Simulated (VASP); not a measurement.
**The (0 0 1) face of TiMo: relaxation and electronic structure**

How does the (0 0 1) face of TiMo behave as a surface? The start is a computed cell from the Materials Project.

Method: PBEsol; plane waves and PAW (Mo, Ti), in VASP 6.6.1.

## Step 1: The structure

The cell holds 5 atoms: 3 Mo and 2 Ti. Its edges and angles: a = 2.848 Å, b = 2.848 Å, c = 23.501 Å, α = 90.0°, β = 90.0°, γ = 112.0°. It derives from TiMo. The (0 0 1) slab of TiMo, cut from the database cell. Vacuum lies along c.

As a file:

```
Mo Ti
1.0
     2.84799    0.00000    0.00000
    -1.06465    2.64151    0.00000
     0.00000    0.00000   23.50144
Mo Ti
3 2
Direct
  0.00000 0.00000 0.31913
  0.00000 0.00000 0.50000
  0.00000 0.00000 0.68087
  0.50000 0.50000 0.40956
  0.50000 0.50000 0.59044
```

## Step 2: Surface relaxation

The free atoms relax, while those held by selective dynamics keep their cut positions.

Input file INCAR:

```
SYSTEM = Ti2Mo3
PREC = Normal
ENCUT = 300
EDIFF = 1E-05
NELM = 120
ISMEAR = 1
SIGMA = 0.1
LREAL = .FALSE.
ALGO = Fast
GGA = PS
NBANDS = 19
LORBIT = 11
LWAVE = .FALSE.
LCHARG = .FALSE.
KPAR = 2
IBRION = 2
NSW = 40
ISIF = 2
EDIFFG = -0.03
POTIM = 0.4
MAXMIX = 40
IDIPOL = 3
LDIPOL = .TRUE.
DIPOL = 0.5 0.5 0.5
```

Input file POSCAR:

```
Ti2Mo3
1.0
    2.8479936316      0.0000000000      0.0000000000
   -1.0646527624      2.6415113517      0.0000000000
    0.0000000000      0.0000000000     23.5014430068
Mo Ti
3 2
Selective dynamics
Direct
    0.0000000000      0.0000000000      0.3191293400  F F F
    0.0000000000      0.0000000000      0.5000000000  T T T
    0.0000000000      0.0000000000      0.6808706600  T T T
    0.5000000000      0.5000000000      0.4095646700  F F F
    0.5000000000      0.5000000000      0.5904353300  T T T
```

Input file KPOINTS:

```
Automatic mesh
0
Gamma
7 7 1
0 0 0
```

PAW data sets: Mo and Ti (PBE family, release 64).

On the command line:

```
$ mpirun -np 2 vasp_std
```

The log of the run:

```text
[banner, memory and clock lines left out]
running    2 mpi-ranks, on    1 nodes
 distrk:  each k-point on    1 cores,    2 groups
 distr:  one band on    1 cores,    1 groups

 POSCAR found type information on POSCAR MoTi
 POSCAR found :  2 types and       5 ions
|                                                                             |
|               ----> ADVICE to this user running VASP <----                  |
|                                                                             |
|     You enforced a specific xc type in the INCAR file but a different       |
|     [... a line on the potential file left out ...]
|     I HOPE YOU KNOW WHAT YOU ARE DOING!                                     |
|                                                                             |

 LDA part: xc-table for (Slater+PW92), standard interpolation
 POSCAR, INCAR and KPOINTS ok, starting setup
 FFT: planning ... GRIDC
 FFT: planning ... GRID_SOFT
 FFT: planning ... GRID
 WAVECAR not read
 entering main loop
       N       E                     dE             d eps       ncg     rms          rms(c)
DAV:   1     0.106030287965E+03    0.10603E+03   -0.69215E+03   608   0.710E+02
DAV:   2    -0.295738497536E+02   -0.13560E+03   -0.12943E+03   669   0.185E+02
DAV:   3    -0.542956311931E+02   -0.24722E+02   -0.23740E+02  1052   0.694E+01
DAV:   4    -0.554137284578E+02   -0.11181E+01   -0.10584E+01   888   0.166E+01
DAV:   5    -0.554554805266E+02   -0.41752E-01   -0.41303E-01   997   0.270E+00    0.286E+01
RMM:   6    -0.689351514770E+02   -0.13480E+02   -0.72470E+01   705   0.352E+01    0.186E+01
RMM:   7    -0.605208538352E+02    0.84143E+01   -0.52472E+01   718   0.373E+01    0.161E+01
RMM:   8    -0.617903258387E+02   -0.12695E+01   -0.26209E+01   687   0.299E+01    0.151E+01
RMM:   9    -0.501785621554E+02    0.11612E+02   -0.71567E+00   681   0.131E+01    0.604E+00
RMM:  10    -0.493093271518E+02    0.86924E+00   -0.18038E+00   667   0.762E+00    0.302E+00
RMM:  11    -0.492970690753E+02    0.12258E-01   -0.60732E-01   764   0.299E+00    0.254E+00
RMM:  12    -0.493714713352E+02   -0.74402E-01   -0.17508E-01   697   0.198E+00    0.274E+00
RMM:  13    -0.493001473970E+02    0.71324E-01   -0.12183E-01   676   0.197E+00    0.209E+00
RMM:  14    -0.492370671393E+02    0.63080E-01   -0.92020E-02   669   0.176E+00    0.131E+00
RMM:  15    -0.492181393304E+02    0.18928E-01   -0.53794E-02   719   0.967E-01    0.883E-01
RMM:  16    -0.492073763617E+02    0.10763E-01   -0.34075E-02   724   0.765E-01    0.452E-01
RMM:  17    -0.492050670227E+02    0.23093E-02   -0.28466E-02   735   0.712E-01    0.234E-01
RMM:  18    -0.492048859919E+02    0.18103E-03   -0.44709E-03   727   0.302E-01    0.974E-02
RMM:  19    -0.492050026707E+02   -0.11668E-03   -0.11456E-03   742   0.143E-01    0.598E-02
RMM:  20    -0.492049881931E+02    0.14478E-04   -0.29760E-04   728   0.793E-02    0.287E-02
RMM:  21    -0.492050129431E+02   -0.24750E-04   -0.18350E-04   680   0.556E-02    0.470E-02
RMM:  22    -0.492049948896E+02    0.18054E-04   -0.12836E-04   646   0.645E-02    0.261E-02
RMM:  23    -0.492049942036E+02    0.68594E-06   -0.80811E-05   591   0.531E-02
   1 F= -.49204994E+02 E0= -.49206512E+02  d E =-.492050E+02
 curvature:   0.00 expect dE= 0.000E+00 dE for cont linesearch  0.000E+00
 trial: gam= 0.00000 g(F)=  0.354E-01 g(S)=  0.000E+00 ort = 0.000E+00 (trialstep = 0.100E+01)
 search vector abs. value=  0.354E-01
 bond charge predicted
       N       E                     dE             d eps       ncg     rms          rms(c)
DAV:   1    -0.492383020396E+02   -0.33307E-01   -0.34906E+00   674   0.997E+00    0.478E-01
RMM:   2    -0.492356386208E+02    0.26634E-02   -0.24369E-02   615   0.122E+00    0.497E-01
RMM:   3    -0.492367288902E+02   -0.10903E-02   -0.10032E-02   693   0.472E-01    0.333E-01
RMM:   4    -0.492350781462E+02    0.16507E-02   -0.37253E-03   633   0.313E-01    0.132E-01
RMM:   5    -0.492351499743E+02   -0.71828E-04   -0.22024E-03   756   0.175E-01    0.679E-02
RMM:   6    -0.492350937515E+02    0.56223E-04   -0.31889E-04   660   0.896E-02    0.281E-02
RMM:   7    -0.492351299948E+02   -0.36243E-04   -0.14005E-04   670   0.449E-02    0.117E-02
RMM:   8    -0.492351523446E+02   -0.22350E-04   -0.20355E-05   413   0.231E-02    0.532E-03
RMM:   9    -0.492351705300E+02   -0.18185E-04   -0.66088E-06   389   0.159E-02    0.369E-03
RMM:  10    -0.492351837818E+02   -0.13252E-04   -0.46766E-06   389   0.134E-02    0.437E-03
RMM:  11    -0.492351959116E+02   -0.12130E-04   -0.34149E-06   385   0.130E-02    0.327E-03
RMM:  12    -0.492352030071E+02   -0.70955E-05   -0.17283E-06   330   0.749E-03
   2 F= -.49235203E+02 E0= -.49237162E+02  d E =-.302088E-01
[... from here on, the cycles between the ionic steps are left out ...]
   3 F= -.49255655E+02 E0= -.49257935E+02  d E =-.506605E-01
   4 F= -.49256248E+02 E0= -.49258551E+02  d E =-.512537E-01
   5 F= -.49261237E+02 E0= -.49263554E+02  d E =-.498894E-02
   6 F= -.49269536E+02 E0= -.49271883E+02  d E =-.132884E-01
   7 F= -.49269955E+02 E0= -.49272297E+02  d E =-.137069E-01
   8 F= -.49274920E+02 E0= -.49277240E+02  d E =-.496471E-02
   9 F= -.49285645E+02 E0= -.49287899E+02  d E =-.156900E-01
  10 F= -.49286252E+02 E0= -.49288311E+02  d E =-.162971E-01
  11 F= -.49289672E+02 E0= -.49291871E+02  d E =-.197175E-01
  12 F= -.49289672E+02 E0= -.49291859E+02  d E =-.197174E-01
  13 F= -.49289818E+02 E0= -.49292011E+02  d E =-.145542E-03
 trial-energy change:   -0.000146  1 .order   -0.000134   -0.000589    0.000321
 step:   1.7785(harm=  1.7785)  dis= 0.00271  next Energy=   -49.289863 (dE=-0.190E-03)
 bond charge predicted
       N       E                     dE             d eps       ncg     rms          rms(c)
DAV:   1    -0.492898961268E+02   -0.76434E-04   -0.22952E-02   614   0.809E-01    0.383E-02
RMM:   2    -0.492898684374E+02    0.27689E-04   -0.15148E-04   610   0.950E-02    0.396E-03
RMM:   3    -0.492898738786E+02   -0.54412E-05   -0.54898E-05   513   0.326E-02
  14 F= -.49289874E+02 E0= -.49292071E+02  d E =-.201718E-03
 curvature:  -0.99 expect dE=-0.612E-05 dE for cont linesearch -0.169E-05
 trial: gam=-0.05788 g(F)=  0.618E-05 g(S)=  0.000E+00 ort = 0.202E-04 (trialstep = 0.255E+01)
 search vector abs. value=  0.464E-05
 reached required accuracy - stopping structural energy minimisation
```

Run time: 46 s. Hardware: 2 MPI ranks of AMD EPYC 7R43, shared host; peak memory 0.26 GiB; 89 s of CPU time.

Lines that name or quote the potential files are left out of all logs, and their timing lines are given in words.

OUTCAR, selected parts (step 2):

```text
ion  position               nearest neighbor table
   1  0.000  0.000  0.319-   4 2.66   4 2.66   4 3.18   4 3.18
   2  0.000  0.000  0.500-   4 2.66   5 2.66   4 2.66   5 2.66   4 3.18   5 3.18   4 3.18   5 3.18

  LATTYP: Found a base centered orthorhombic cell.
 ALAT       =     3.1871440000
 B/A-ratio  =     1.4812150595
 C/A-ratio  =     7.3738252826

 Subroutine GETGRP returns: Found  8 space group operations
 (whereof  8 operations were pure point group operations)

The static configuration has the point symmetry D_2h.

 Found     16 irreducible k-points:

   k-points           NKPTS =     16   k-points in BZ     NKDIM =     16   number of bands    NBANDS=     19

   dimension x,y,z NGX =    12 NGY =   12 NGZ =  100
   dimension x,y,z NGXF=    24 NGYF=   24 NGZF=  200

   ENCUT  =  300.0 eV  22.05 Ry    4.70 a.u.   4.02  4.02 33.19*2*pi/ulx,y,z

   NELECT =      26.0000    total number of electrons

 k-points in reciprocal lattice and weights: Automatic mesh
   0.00000000  0.00000000  0.00000000       0.020
   0.14285714  0.00000000  0.00000000       0.082
   0.28571429  0.00000000  0.00000000       0.082
   0.42857143  0.00000000  0.00000000       0.082
   0.14285714  0.14285714  0.00000000       0.041
   0.28571429  0.14285714  0.00000000       0.082
   0.42857143  0.14285714  0.00000000       0.082
  -0.42857143  0.14285714  0.00000000       0.082
  -0.28571429  0.14285714  0.00000000       0.082
[...]
0.42857143  0.42857143  0.00000000       0.041
  -0.42857143  0.42857143  0.00000000       0.041

 dipolmoment           0.000000      0.000000     -0.001614 electrons x Angstroem

 average (electrostatic) potential at core
       1 -43.3448       2 -42.9502       3 -43.1925       4 -29.3509       5 -29.2128

 E-fermi :  -0.4899

 k-point     1 :       0.0000    0.0000    0.0000
  band No.  band energies     occupation
    ...
      7      -1.9217      2.00000
      8      -1.7325      2.00000
      9      -1.0363      2.00000
     10      -0.8382      2.00001
     11      -0.7894      2.00019
     12      -0.4193      0.07658
     13       0.0669     -0.00000
     14       0.1260     -0.00000
     15       0.2523     -0.00000
     16       0.6778     -0.00000
    ...

 k-point     2 :       0.1429    0.0000    0.0000
  band No.  band energies     occupation
    ...
      8      -1.7416      2.00000
      9      -1.3149      2.00000
     10      -1.1946      2.00000
     11      -0.9338      2.00000
     12      -0.4883      0.97409
     13      -0.3714     -0.07039
     14      -0.1674     -0.00005
     15       0.1644     -0.00000
     16       0.5625     -0.00000
     17       0.6528     -0.00000
    ...

 k-point     3 :       0.2857    0.0000    0.0000
  band No.  band energies     occupation
    ...
     10      -1.2600      2.00000
     11      -1.0892      2.00000
     12      -1.0199      2.00000
     13      -0.9643      2.00000
     14      -0.6804      2.02148
     15      -0.2212     -0.00097
     16       1.1128     -0.00000
     17       1.2795     -0.00000
     18       1.4233     -0.00000
     19       1.4821     -0.00000

  Total       -8.7669649     -8.6815427     -1.7066201      0.1059705      0.0000000      0.0000000
  in kB      -79.4463272    -78.6722308    -15.4654092      0.9603058      0.0000000      0.0000000
  external PRESSURE =     -57.8613224 kB  Pullay stress =       0.0000000 kB

  energy-cutoff  :      300.00
  volume of cell :      176.80
      direct lattice vectors                 reciprocal lattice vectors
     2.847993632  0.000000000  0.000000000     0.351124381  0.141519567  0.000000000
    -1.064652762  2.641511352  0.000000000     0.000000000  0.378571154  0.000000000
     0.000000000  0.000000000 23.501443007     0.000000000  0.000000000  0.042550579

 POSITION                                       TOTAL-FORCE (eV/Angst)
 -----------------------------------------------------------------------------------
      0.00000      0.00000      7.50000        -0.000000      0.000000      0.712833
      0.00000      0.00000     11.68356         0.000000      0.000000      0.007271
      0.00000      0.00000     15.74848         0.000000      0.000000     -0.010305
      0.89167      1.32076      9.62536         0.000000      0.000000     -0.710876
      0.89167      1.32076     13.77257         0.000000      0.000000      0.001077
 -----------------------------------------------------------------------------------
    total drift:                                0.000000      0.000000     -0.005465

  FREE ENERGIE OF THE ION-ELECTRON SYSTEM (eV)
  ---------------------------------------------------
  free  energy   TOTEN  =       -49.2898738786 eV

  energy  without entropy=      -49.2964651274  energy(sigma->0) =      -49.29207096

 reached required accuracy - stopping structural energy minimisation

 vacuum level on the upper side and lower side of the slab         4.421         4.459

 total charge
# of ion       s       p       d       tot
------------------------------------------
    1        0.486   0.321   4.220   5.027
    2        0.516   0.436   4.435   5.387
    3        0.502   0.331   4.303   5.137
    4        0.561   0.698   2.580   3.838
    5        0.580   0.726   2.655   3.961
--------------------------------------------------
tot          2.645   2.513  18.192  23.350

[... 3 further parts left out ...]
```

CONTCAR:

```
Ti2Mo3
   1.00000000000000
     2.8479936316000001    0.0000000000000000    0.0000000000000000
    -1.0646527624000000    2.6415113517000002    0.0000000000000000
     0.0000000000000000    0.0000000000000000   23.5014430067999989
  Mo              Ti
     3     2
Selective dynamics
Direct
     0.0000000000000000    0.0000000000000000    0.3191293400000035   F   F   F
     0.0000000000000000    0.0000000000000000    0.4971421581262977   T   T   T
     0.0000000000000000    0.0000000000000000    0.6701070984419840   T   T   T
     0.5000000000000000    0.5000000000000000    0.4095646700000017   F   F   F
     0.5000000000000000    0.5000000000000000    0.5860307397413407   T   T   T
```

The PAW data sets were made with PBE, which is usual practice but a small mismatch for other functionals. The data sets Mo and Ti keep the semicore shell frozen, which is cheaper and a little less accurate. The run keeps the 4 symmetry operations of its start, so it cannot find a distortion of lower symmetry.

The steps of the relaxation:

```tsv
step	energy less that of the first step (eV)	largest force (eV/Å)
1	0.0000	0.8190
2	-0.0302	0.6146
3	-0.0507	0.2415
4	-0.0513	0.2821
5	-0.0562	0.2415
6	-0.0645	0.2458
7	-0.0650	0.3249
8	-0.0699	0.2886
9	-0.0807	0.1586
10	-0.0813	0.1412
11	-0.0847	0.0571
12	-0.0847	0.0553
13	-0.0848	0.0360
14	-0.0849	0.0103
```

The atoms that moved most (Å):

```tsv
atom	dx	dy	dz	length
Mo3	0.000	0.000	-0.253	0.253
Ti5	0.000	0.000	-0.104	0.104
Mo2	0.000	0.000	-0.067	0.067
```

Final coordinates:

```xyz
5
Lattice="2.8480 0.0000 0.0000 -1.0647 2.6415 0.0000 0.0000 0.0000 23.5014" Properties=species:S:1:pos:R:3
Mo    0.0000    0.0000    7.5000
Mo    0.0000    0.0000   11.6836
Mo    0.0000    0.0000   15.7485
Ti    0.8917    1.3208    9.6254
Ti    0.8917    1.3208   13.7726
```

Numbers from this step:

```
electronic cycles                               : 113
electrons                                       : 26
free energy (TOTEN)                             : -49.29 eV
energy at zero smearing                         : -49.29 eV
Fermi energy                                    : -0.4899 eV
labelled metallic, from the levels on this mesh : yes
dipole moment                                   : 0, 0, -0.001614 e·Å
```

The run ended after 14 ionic steps, 0.085 eV below its first step, once the forces on the free atoms met EDIFFG = -0.03.

Only the dipole across the slab is computed (IDIPOL = 3); zeros along the plane are no results.

(Part 1 of 3 ends here.)

[Lines on the potential files, build, host, timing and source positions are cut from VASP's logs without a mark.]

[Logs are printed without paths, hosts, clocks, repeated set-up lines and the standing remarks that a program may print on its own settings, such as how far it seeks lower states.]

[Hosts, paths, dates, database ids (printed as entryN), source tags and the programs' standing remarks are cut or masked in the printed files.]

[In band tables of VASP the shares of atoms and orbitals are scaled to a sum of 1 inside the atoms' spheres.]

[Runs that stopped without an error message from VASP are left out.]
